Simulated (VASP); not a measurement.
**Gap of FeSi, level by level**

How far up the ladder of functionals must one climb to get the gap of FeSi right? The levels: LDA, PBEsol, PBE, r2SCAN, TB-mBJ, BLYP, AM05, HSE06, HSE03 and B3LYP. The start is a computed cell from the Materials Project.

Main program and level: VASP 6.6.1; LDA, spin-polarised from a ferromagnetic start; plane waves and PAW (Fe, Si), in the first sound run; inputs show where later runs differ.

**What experiment says.**

For FeSi, cubic B20 (floating-zone single crystal), “Infrared spectroscopic study of phonons coupled to charge excitations in FeSi” (1996, arxiv:cond-mat/9612045) gives, by FTIR reflectivity, optical conductivity onset: band gap (optical gap, onset of absorption at low temperature) 70 meV [onset of absorption in optical conductivity at low temperature, not a fitted gap …].

Report form: the programs' logs are mostly left out.

### Step 1. Starting point

It takes space group P2_13 (No. 198, cubic). Conventional cell: a = 4.402 Å, b = 4.402 Å, c = 4.402 Å, α = 90.00°, β = 90.00°, γ = 90.00°. Fe has 7 Si at 2.25 to 2.47 Å nearest. Nearest to Si lie 7 Fe at 2.25 to 2.47 Å. Farther neighbours are not listed.

### Step 2. Bands with LDA

Levels along the symmetry lines show where the bands peak and cross; KPOINTS_OPT computes them in the converged potential. LDA, the lowest rung, knows the local density alone.

Contents of INCAR:

```
SYSTEM = FeSi
PREC = Accurate
ENCUT = 400
EDIFF = 1E-06
NELM = 100
ISMEAR = 0
SIGMA = 0.02
LREAL = .FALSE.
ALGO = Normal
GGA = CA
NBANDS = 55
ISPIN = 2
MAGMOM = 3 3 3 3 0 0 0 0
LASPH = .TRUE.
LMAXMIX = 4
LORBIT = 11
LWAVE = .FALSE.
LCHARG = .FALSE.
KPAR = 2
NCORE = 4
```

Contents of POSCAR:

```
FeSi
1.0
    4.4022097900      0.0000000000      0.0000000000
    0.0000000000      4.4022097900      0.0000000000
    0.0000000000      0.0000000000      4.4022097900
Fe Si
4 4
Direct
    0.8630876900      0.6369123100      0.3630876900
    0.6369123100      0.3630876900      0.8630876900
    0.3630876900      0.8630876900      0.6369123100
    0.1369123100      0.1369123100      0.1369123100
    0.1586982700      0.3413017300      0.6586982700
    0.3413017300      0.6586982700      0.1586982700
    0.6586982700      0.1586982700      0.3413017300
    0.8413017300      0.8413017300      0.8413017300
```

Contents of KPOINTS:

```
Automatic mesh
0
Gamma
3 3 3
0 0 0
```

Contents of KPOINTS_OPT:

```
Line mode
12
Line-mode
Reciprocal
  0.00000000   0.00000000   0.00000000 GAMMA
  0.00000000   0.50000000   0.00000000 X

  0.00000000   0.50000000   0.00000000 X
  0.50000000   0.50000000   0.00000000 M

  0.50000000   0.50000000   0.00000000 M
  0.00000000   0.00000000   0.00000000 GAMMA

  0.00000000   0.00000000   0.00000000 GAMMA
  0.50000000   0.50000000   0.50000000 R

  0.50000000   0.50000000   0.50000000 R
  0.00000000   0.50000000   0.00000000 X

  0.50000000   0.50000000   0.00000000 M
  0.50000000   0.50000000   0.50000000 R
```

The projector-augmented-wave data sets are Fe and Si (PBE family, release 64).

Command:

```
> mpirun -np 8 vasp_std
```

It took 26 s on 8 MPI ranks of Intel Xeon 6975P-C (Granite Rapids), shared host; peak memory 1.1 GiB.

The moments of the start collapse, so the state is non-magnetic; other starts or orders were not tried. The PAW data sets were made with PBE, though LDA sets exist; this is a small mismatch. At this level the cell is under a tension of 3.9 GPa, so at these settings it is away from equilibrium.

This step gave:

```
SCF cycles                                        : 15
electrons                                         : 48
bands                                             : 55
irreducible k-points                              : 4
symmetry operations                               : 12
free energy (TOTEN)                               : -66.3560 eV
Fermi energy                                      : 9.964 eV
pressure                                          : -3.923 GPa
moment of the cell, from the last line of the log : 0 μB
metallic                                          : no
least gap on mesh and path                        : 0.1188 eV
least direct gap on mesh and path                 : 0.1795 eV
valence top at k                                  : 0.1364, 0.1364, 0.1364
conduction bottom at k                            : 0.2727, 0.2727, 0
least direct gap at k                             : 0.2727, 0.2727, 0
```

Both spin channels agree. The electronic bands at the labelled points (eV, zero at the valence-band top; v1 is the highest filled band, c1 the lowest empty one):

```tsv
point	v4	v3	v2	v1	c1	c2	c3	c4
Γ	-0.28	-0.28	-0.04	-0.04	0.67	0.67	0.67	3.19
0.55 of the way	-0.46	-0.19	-0.04	-0.03	0.30	0.44	1.49	2.38
X	-0.39	-0.39	-0.01	-0.01	0.18	0.18	1.78	1.78
0.55 of the way	-0.72	-0.72	-0.21	-0.21	0.37	0.37	1.63	1.63
M	-1.06	-1.06	-0.36	-0.36	0.64	0.64	1.34	1.34
0.55 of the way	-0.64	-0.43	-0.14	-0.02	0.16	0.53	1.45	2.48
Γ	-0.28	-0.28	-0.04	-0.04	0.67	0.67	0.67	3.19
0.55 of the way	-0.70	-0.58	-0.51	-0.24	0.17	0.49	1.22	2.08
R	-0.69	-0.69	-0.69	-0.69	0.47	0.47	0.47	0.47
0.55 of the way	-0.72	-0.72	-0.30	-0.30	0.29	0.29	1.63	1.63
X	-0.39	-0.39	-0.01	-0.01	0.18	0.18	1.78	1.78
jump to M	-1.06	-1.06	-0.36	-0.36	0.64	0.64	1.34	1.34
0.45 of the way	-0.94	-0.94	-0.45	-0.45	0.44	0.44	1.07	1.07
R	-0.69	-0.69	-0.69	-0.69	0.47	0.47	0.47	0.47
```

Of the projections kept (Fe, Si), the largest for each band there; the rest of the weight can lie on other orbitals:

```tsv
point	v4	v3	v2	v1	c1	c2	c3	c4
Γ	Fe 0.97	Fe 0.97	Fe 0.99	Fe 0.99	Fe 0.96	Fe 0.96	Fe 0.96	Fe 0.62
X	Fe 0.99	Fe 0.99	Fe 0.97	Fe 0.97	Fe 0.98	Fe 0.98	Fe 0.88	Fe 0.88
M	Fe 0.95	Fe 0.95	Fe 0.98	Fe 0.98	Fe 0.93	Fe 0.93	Fe 0.88	Fe 0.88
Γ	Fe 0.97	Fe 0.97	Fe 0.99	Fe 0.99	Fe 0.96	Fe 0.96	Fe 0.96	Fe 0.62
R	Fe 0.99	Fe 0.99	Fe 0.99	Fe 0.99	Fe 0.96	Fe 0.96	Fe 0.96	Fe 0.96
X	Fe 0.99	Fe 0.99	Fe 0.97	Fe 0.97	Fe 0.98	Fe 0.98	Fe 0.88	Fe 0.88
```

The spin moment in the PAW sphere vanishes on all atoms.

The gap is 0.12 eV, indirect. So small a gap away from the labelled points may be a crossing that the sampling misses. The gap lies +0.05 eV from the measured 0.07 eV.

### Step 3. Bands with PBEsol

This step: PBEsol, spin-polarised from a ferromagnetic start; plane waves and PAW (Fe, Si) (VASP 6.6.1).

PBEsol restores the gradient expansion of exchange and is tuned for the cells of solids.

Edit INCAR of step 2 so:

```diff
@@ -9,3 +9,3 @@
 ALGO = Normal
-GGA = CA
+GGA = PS
 NBANDS = 55
```

POSCAR is that of step 2.

KPOINTS is that of step 2.

KPOINTS_OPT is that of step 2.

Command:

```
> mpirun -np 8 vasp_std
```

It took 26 s on 8 MPI ranks; peak memory 1.2 GiB; 2.7 min of CPU time.

The PAW data sets were made with PBE, which is usual practice but a small mismatch for other functionals.

Numbers from this step:

| Property | Result |
| --- | --- |
| SCF cycles | 16 |
| free energy (TOTEN) | -63.8704 eV |
| Fermi energy | 10.13 eV |
| pressure | 0.4308 GPa |
| least gap on mesh and path | 0.1426 eV |
| least direct gap on mesh and path | 0.1913 eV |
| least direct gap at k | 0.04545, 0.5, 0 |

Both spin channels agree. Electronic bands along the path, in eV, zero at the valence-band top; v1 is the highest filled band, c1 the lowest empty one:

```tsv
point	v4	v3	v2	v1	c1	c2	c3	c4
Γ	-0.28	-0.28	-0.03	-0.03	0.69	0.69	0.69	3.20
0.55 of the way	-0.46	-0.19	-0.04	-0.02	0.30	0.46	1.50	2.38
X	-0.39	-0.39	0.00	0.00	0.19	0.19	1.78	1.78
0.55 of the way	-0.71	-0.71	-0.21	-0.21	0.39	0.39	1.64	1.64
M	-1.06	-1.06	-0.36	-0.36	0.65	0.65	1.35	1.35
0.55 of the way	-0.63	-0.42	-0.14	-0.02	0.18	0.56	1.45	2.48
Γ	-0.28	-0.28	-0.03	-0.03	0.69	0.69	0.69	3.20
0.55 of the way	-0.69	-0.58	-0.51	-0.24	0.19	0.52	1.23	2.09
R	-0.69	-0.69	-0.69	-0.69	0.50	0.50	0.50	0.50
0.55 of the way	-0.72	-0.72	-0.30	-0.30	0.32	0.32	1.64	1.64
X	-0.39	-0.39	0.00	0.00	0.19	0.19	1.78	1.78
jump to M	-1.06	-1.06	-0.36	-0.36	0.65	0.65	1.35	1.35
0.45 of the way	-0.94	-0.94	-0.45	-0.45	0.46	0.46	1.09	1.09
R	-0.69	-0.69	-0.69	-0.69	0.50	0.50	0.50	0.50
```

Of the projections kept (Fe, Si), the largest for each band there; the rest of the weight can lie on other orbitals:

```tsv
point	v4	v3	v2	v1	c1	c2	c3	c4
Γ	Fe 0.97	Fe 0.97	Fe 0.99	Fe 0.99	Fe 0.96	Fe 0.96	Fe 0.96	Fe 0.63
X	Fe 0.99	Fe 0.99	Fe 0.97	Fe 0.97	Fe 0.98	Fe 0.98	Fe 0.88	Fe 0.88
M	Fe 0.95	Fe 0.95	Fe 0.98	Fe 0.98	Fe 0.94	Fe 0.94	Fe 0.89	Fe 0.89
Γ	Fe 0.97	Fe 0.97	Fe 0.99	Fe 0.99	Fe 0.96	Fe 0.96	Fe 0.96	Fe 0.63
R	Fe 0.99	Fe 0.99	Fe 0.99	Fe 0.99	Fe 0.96	Fe 0.96	Fe 0.96	Fe 0.96
X	Fe 0.99	Fe 0.99	Fe 0.97	Fe 0.97	Fe 0.98	Fe 0.98	Fe 0.88	Fe 0.88
```

The gap is 0.14 eV, indirect. So small a gap away from the labelled points may be a crossing that the sampling misses. Against LDA that is +0.02 eV; the cost is about the same. The gap lies +0.07 eV from the measured 0.07 eV.

### Step 4. Bands with PBE

This step: PBE, spin-polarised from a ferromagnetic start; plane waves and PAW (Fe, Si) (VASP 6.6.1).

PBE, the usual starting point, adds the gradient of the density.

Edit INCAR of step 3 so:

```diff
@@ -9,3 +9,3 @@
 ALGO = Normal
-GGA = PS
+GGA = PE
 NBANDS = 55
```

POSCAR is that of step 3.

KPOINTS is that of step 3.

KPOINTS_OPT is that of step 3.

Command:

```
> mpirun -np 8 vasp_std
```

It took 29 s on 8 MPI ranks; peak memory 1.2 GiB.

At this level the cell is under a pressure of 7.2 GPa, so at these settings it is away from equilibrium.

Both spin channels agree. The electronic bands at the labelled points (eV, zero at the valence-band top; v1 is the highest filled band, c1 the lowest empty one):

```tsv
point	v4	v3	v2	v1	c1	c2	c3	c4
Γ	-0.29	-0.29	-0.04	-0.04	0.70	0.70	0.70	3.18
0.55 of the way	-0.47	-0.19	-0.05	0.00	0.31	0.49	1.51	2.38
X	-0.39	-0.39	0.00	0.00	0.21	0.21	1.79	1.79
0.55 of the way	-0.71	-0.71	-0.21	-0.21	0.41	0.41	1.65	1.65
M	-1.05	-1.05	-0.37	-0.37	0.67	0.67	1.36	1.36
0.55 of the way	-0.64	-0.42	-0.14	-0.01	0.20	0.58	1.46	2.48
Γ	-0.29	-0.29	-0.04	-0.04	0.70	0.70	0.70	3.18
0.55 of the way	-0.69	-0.58	-0.51	-0.24	0.22	0.54	1.25	2.09
R	-0.70	-0.70	-0.70	-0.70	0.53	0.53	0.53	0.53
0.55 of the way	-0.71	-0.71	-0.30	-0.30	0.34	0.34	1.65	1.65
X	-0.39	-0.39	0.00	0.00	0.21	0.21	1.79	1.79
jump to M	-1.05	-1.05	-0.37	-0.37	0.67	0.67	1.36	1.36
0.45 of the way	-0.94	-0.94	-0.45	-0.45	0.49	0.49	1.10	1.10
R	-0.70	-0.70	-0.70	-0.70	0.53	0.53	0.53	0.53
```

Of the projections kept (Fe, Si), the largest for each band there; the rest of the weight can lie on other orbitals:

```tsv
point	v4	v3	v2	v1	c1	c2	c3	c4
Γ	Fe 0.97	Fe 0.97	Fe 0.99	Fe 0.99	Fe 0.96	Fe 0.96	Fe 0.96	Fe 0.63
X	Fe 0.99	Fe 0.99	Fe 0.97	Fe 0.97	Fe 0.98	Fe 0.98	Fe 0.89	Fe 0.89
M	Fe 0.95	Fe 0.95	Fe 0.98	Fe 0.98	Fe 0.94	Fe 0.94	Fe 0.89	Fe 0.89
Γ	Fe 0.97	Fe 0.97	Fe 0.99	Fe 0.99	Fe 0.96	Fe 0.96	Fe 0.96	Fe 0.63
R	Fe 0.99	Fe 0.99	Fe 0.99	Fe 0.99	Fe 0.96	Fe 0.96	Fe 0.96	Fe 0.96
X	Fe 0.99	Fe 0.99	Fe 0.97	Fe 0.97	Fe 0.98	Fe 0.98	Fe 0.89	Fe 0.89
```

The gap is 0.17 eV, indirect, from X to a point between the labelled ones. So small a gap away from the labelled points may be a crossing that the sampling misses. Against LDA that is +0.05 eV; the cost is about the same. The gap lies +0.10 eV from the measured 0.07 eV.

### Step 5. Bands with r2SCAN

This step: r2SCAN, spin-polarised from a ferromagnetic start; plane waves and PAW (Fe, Si) (VASP 6.6.1).

r2SCAN adds the kinetic-energy density, costs more than a GGA and is run with LASPH.

Edit INCAR of step 4 so:

```diff
@@ -9,3 +9,4 @@
 ALGO = Normal
-GGA = PE
+METAGGA = R2SCAN
+LASPH = .TRUE.
 NBANDS = 55
@@ -13,3 +14,2 @@
 MAGMOM = 3 3 3 3 0 0 0 0
-LASPH = .TRUE.
 LMAXMIX = 4
```

POSCAR is that of step 4.

KPOINTS is that of step 4.

KPOINTS_OPT is that of step 4.

Command:

```
> mpirun -np 8 vasp_std
```

Wall time 78 s (8 MPI ranks); peak memory 1.2 GiB.

The magnetic state follows from one typed start and may not be the lowest. The k-mesh is coarse for a metal. SCAN-type functionals tend to overstate the moments of itinerant magnets. At this level the cell is under a pressure of 5.7 GPa, so at these settings it is away from equilibrium.

Spin up. Electronic bands along the path, in eV, zero at the Fermi level; # counts the bands kept:

```tsv
point	#22	#23	#24	#25	#26	#27	#28	#29
Γ	-1.14	-1.14	-0.19	-0.19	-0.19	3.03	3.03	3.03
0.55 of the way	-1.09	-0.92	-0.54	-0.42	0.88	1.82	1.92	2.20
X	-0.93	-0.93	-0.70	-0.70	1.11	1.11	1.73	1.73
0.55 of the way	-1.16	-1.16	-0.49	-0.49	0.93	0.93	2.80	2.80
M	-1.39	-1.39	-0.13	-0.13	0.59	0.59	2.50	2.50
0.55 of the way	-1.20	-0.95	-0.69	-0.32	0.82	1.90	2.27	2.40
Γ	-1.14	-1.14	-0.19	-0.19	-0.19	3.03	3.03	3.03
0.55 of the way	-1.45	-1.15	-0.81	-0.35	0.43	1.47	2.25	3.58
R	-1.41	-1.41	-0.40	-0.40	-0.40	-0.40	6.14	6.14
0.55 of the way	-1.24	-1.24	-0.62	-0.62	0.94	0.94	2.67	2.67
X	-0.93	-0.93	-0.70	-0.70	1.11	1.11	1.73	1.73
jump to M	-1.39	-1.39	-0.13	-0.13	0.59	0.59	2.50	2.50
0.45 of the way	-1.45	-1.45	-0.42	-0.42	0.25	0.25	3.57	3.57
R	-1.41	-1.41	-0.40	-0.40	-0.40	-0.40	6.14	6.14
```

Of the projections kept (Fe, Si), the largest for each band there; the rest of the weight can lie on other orbitals:

```tsv
point	#22	#23	#24	#25	#26	#27	#28	#29
Γ	Fe 1.00	Fe 1.00	Fe 0.95	Fe 0.95	Fe 0.95	Fe 0.61	Fe 0.61	Fe 0.61
X	Fe 0.97	Fe 0.97	Fe 0.97	Fe 0.97	Fe 0.88	Fe 0.88	Fe 0.82	Fe 0.82
M	Fe 0.98	Fe 0.98	Fe 0.91	Fe 0.91	Fe 0.87	Fe 0.87	Fe 0.77	Fe 0.77
Γ	Fe 1.00	Fe 1.00	Fe 0.95	Fe 0.95	Fe 0.95	Fe 0.61	Fe 0.61	Fe 0.61
R	Fe 0.99	Fe 0.99	Fe 0.96	Fe 0.96	Fe 0.96	Fe 0.96	Si 0.74	Si 0.74
X	Fe 0.97	Fe 0.97	Fe 0.97	Fe 0.97	Fe 0.88	Fe 0.88	Fe 0.82	Fe 0.82
```

There is no gap at this level. LDA gave 0.12 eV; this run took 3 times the core time. Experiment finds 0.07 eV.

### Step 6. Bands with TB-mBJ

This step: TB-mBJ, spin-polarised from a ferromagnetic start; plane waves and PAW (Fe, Si) (VASP 6.6.1).

TB-mBJ is a local potential fitted to gaps: it costs far less than a hybrid but gives no energy.

Edit INCAR of step 5 so:

```diff
@@ -4,3 +4,3 @@
 EDIFF = 1E-06
-NELM = 100
+NELM = 150
 ISMEAR = 0
@@ -9,3 +9,3 @@
 ALGO = Normal
-METAGGA = R2SCAN
+METAGGA = MBJ
 LASPH = .TRUE.
```

POSCAR is that of step 5.

KPOINTS is that of step 5.

KPOINTS_OPT is that of step 5.

Command:

```
> mpirun -np 8 vasp_std
```

It took 82 s on 8 MPI ranks; peak memory 1.2 GiB.

EDIFF was not reached within NELM cycles, so the run counts as unconverged.

### Step 7. Bands with BLYP

This step: BLYP, spin-polarised from a ferromagnetic start; plane waves and PAW (Fe, Si) (VASP 6.6.1).

BLYP comes from molecular chemistry and underbinds dense solids.

Contents of INCAR:

```
SYSTEM = FeSi
PREC = Accurate
ENCUT = 400
EDIFF = 1E-06
NELM = 100
ISMEAR = 0
SIGMA = 0.02
LREAL = .FALSE.
ALGO = Normal
GGA = B5
ALDAX = 1
AGGAX = 1
AGGAC = 1
ALDAC = 0
NBANDS = 55
ISPIN = 2
MAGMOM = 3 3 3 3 0 0 0 0
LASPH = .TRUE.
LMAXMIX = 4
LORBIT = 11
LWAVE = .FALSE.
LCHARG = .FALSE.
KPAR = 2
NCORE = 4
```

POSCAR is that of step 6.

KPOINTS is that of step 6.

KPOINTS_OPT is that of step 6.

Command:

```
> mpirun -np 8 vasp_std
```

The job ended after 30 s (8 MPI ranks; peak memory 1.1 GiB).

At this level the cell is under a pressure of 17.4 GPa, so at these settings it is away from equilibrium.

Both spin channels agree. The electronic bands at the labelled points (eV, zero at the valence-band top; v1 is the highest filled band, c1 the lowest empty one):

```tsv
point	v4	v3	v2	v1	c1	c2	c3	c4
Γ	-0.31	-0.31	-0.07	-0.07	0.71	0.71	0.71	3.16
0.55 of the way	-0.50	-0.22	-0.07	0.00	0.32	0.51	1.55	2.39
X	-0.42	-0.42	-0.01	-0.01	0.22	0.22	1.83	1.83
0.55 of the way	-0.73	-0.73	-0.23	-0.23	0.43	0.43	1.68	1.68
M	-1.06	-1.06	-0.40	-0.40	0.69	0.69	1.39	1.39
0.55 of the way	-0.66	-0.44	-0.17	-0.02	0.21	0.60	1.50	2.48
Γ	-0.31	-0.31	-0.07	-0.07	0.71	0.71	0.71	3.16
0.55 of the way	-0.71	-0.60	-0.51	-0.24	0.23	0.57	1.27	2.11
R	-0.72	-0.72	-0.72	-0.72	0.55	0.55	0.55	0.55
0.55 of the way	-0.73	-0.73	-0.32	-0.32	0.36	0.36	1.67	1.67
X	-0.42	-0.42	-0.01	-0.01	0.22	0.22	1.83	1.83
jump to M	-1.06	-1.06	-0.40	-0.40	0.69	0.69	1.39	1.39
0.45 of the way	-0.96	-0.96	-0.47	-0.47	0.50	0.50	1.12	1.12
R	-0.72	-0.72	-0.72	-0.72	0.55	0.55	0.55	0.55
```

Of the projections kept (Fe, Si), the largest for each band there; the rest of the weight can lie on other orbitals:

(Unchanged from step 2.)

The gap is 0.18 eV, indirect. So small a gap away from the labelled points may be a crossing that the sampling misses. Against LDA that is +0.06 eV; the cost is about the same. The gap lies +0.11 eV from the measured 0.07 eV.

### Step 8. Bands with AM05

This step: AM05, spin-polarised from a ferromagnetic start; plane waves and PAW (Fe, Si) (VASP 6.6.1).

AM05 is built from the electron gas and the surface model, and does well on lattice constants.

Edit INCAR of step 7 so:

```diff
@@ -9,7 +9,3 @@
 ALGO = Normal
-GGA = B5
-ALDAX = 1
-AGGAX = 1
-AGGAC = 1
-ALDAC = 0
+GGA = AM
 NBANDS = 55
```

POSCAR is that of step 7.

KPOINTS is that of step 7.

KPOINTS_OPT is that of step 7.

Command:

```
> mpirun -np 8 vasp_std
```

Wall time 31 s (8 MPI ranks); peak memory 1.2 GiB; 3.2 min of CPU time.

Both spin channels agree. Electronic bands along the path, in eV, zero at the valence-band top; v1 is the highest filled band, c1 the lowest empty one:

```tsv
point	v4	v3	v2	v1	c1	c2	c3	c4
Γ	-0.28	-0.28	-0.03	-0.03	0.68	0.68	0.68	3.21
0.55 of the way	-0.46	-0.19	-0.04	-0.02	0.30	0.45	1.48	2.37
X	-0.38	-0.38	-0.01	-0.01	0.18	0.18	1.77	1.77
0.55 of the way	-0.71	-0.71	-0.21	-0.21	0.38	0.38	1.62	1.62
M	-1.06	-1.06	-0.36	-0.36	0.64	0.64	1.34	1.34
0.55 of the way	-0.63	-0.42	-0.13	-0.02	0.17	0.54	1.44	2.48
Γ	-0.28	-0.28	-0.03	-0.03	0.68	0.68	0.68	3.21
0.55 of the way	-0.69	-0.58	-0.51	-0.24	0.18	0.51	1.22	2.08
R	-0.69	-0.69	-0.69	-0.69	0.49	0.49	0.49	0.49
0.55 of the way	-0.72	-0.72	-0.30	-0.30	0.31	0.31	1.63	1.63
X	-0.38	-0.38	-0.01	-0.01	0.18	0.18	1.77	1.77
jump to M	-1.06	-1.06	-0.36	-0.36	0.64	0.64	1.34	1.34
0.45 of the way	-0.94	-0.94	-0.45	-0.45	0.45	0.45	1.07	1.07
R	-0.69	-0.69	-0.69	-0.69	0.49	0.49	0.49	0.49
```

Of the projections kept (Fe, Si), the largest for each band there; the rest of the weight can lie on other orbitals:

(Unchanged from step 3.)

The gap is 0.13 eV, indirect. Against LDA that is +0.01 eV; the cost is about the same. The gap lies +0.06 eV from the measured 0.07 eV.

### Step 9. Starting orbitals for the hybrid

This step: PBE, spin-polarised from a ferromagnetic start; plane waves and PAW (Fe, Si) (VASP 6.6.1).

A hybrid converges badly from random orbitals, so a cheap semilocal run writes a WAVECAR on the same mesh first.

Contents of INCAR:

```
SYSTEM = FeSi
PREC = Accurate
ENCUT = 400
EDIFF = 1E-05
NELM = 100
ISMEAR = 0
SIGMA = 0.02
LREAL = .FALSE.
ALGO = Normal
GGA = PE
NBANDS = 43
ISPIN = 2
MAGMOM = 3 3 3 3 0 0 0 0
LASPH = .TRUE.
LMAXMIX = 4
LORBIT = 11
LWAVE = .TRUE.
LCHARG = .FALSE.
KPAR = 2
NCORE = 4
```

POSCAR is that of step 8.

KPOINTS is that of step 8.

Command:

```
> mpirun -np 8 vasp_std
```

It took 5.8 s on 8 MPI ranks; peak memory 0.99 GiB; 33 s of CPU time.

The gap is read on the k-mesh alone, so it is an upper bound where the band edges lie off the mesh.

A gap read on the k-mesh alone can miss the band edges.

Numbers from this step:

| Item | Value |
| --- | --- |
| SCF cycles | 15 |
| bands | 43 |
| free energy (TOTEN) | -58.7629 eV |
| Fermi energy | 10.26 eV |
| pressure | 7.235 GPa |
| valence top at k | 0.3333, 0, 0 |
| conduction bottom at k | 0.3333, 0.3333, 0 |
| least direct gap at k | 0.3333, 0, 0 |
| gap on the k-mesh | 0.2608 eV |
| least direct gap on the k-mesh | 0.2764 eV |

Force by atom:

```tsv
atom	x (eV/Å)	y (eV/Å)	z (eV/Å)	size
Fe1	-0.063	0.063	-0.063	0.109
Fe2	0.063	-0.063	-0.063	0.109
Fe3	-0.063	-0.063	0.063	0.109
Fe4	0.063	0.063	0.063	0.109
Si5	-0.007	0.007	-0.007	0.011
Si6	0.007	-0.007	-0.007	0.011
Si7	-0.007	-0.007	0.007	0.011
Si8	0.007	0.007	0.007	0.011
```

[end of part 1 of 2]

[Lines on the potential files, build, host, timing and source positions are cut from VASP's logs without a mark.]

[Logs are printed without paths, hosts, clocks, repeated set-up lines and the standing remarks that a program may print on its own settings, such as how far it seeks lower states.]

[Hosts, paths, dates, database ids (printed as entryN), source tags and the programs' standing remarks are cut or masked in the printed files.]

[A measured line is paired with the nearest computed mode of its activity, which favours agreement.]

[In band tables of VASP the shares of atoms and orbitals are scaled to a sum of 1 inside the atoms' spheres.]
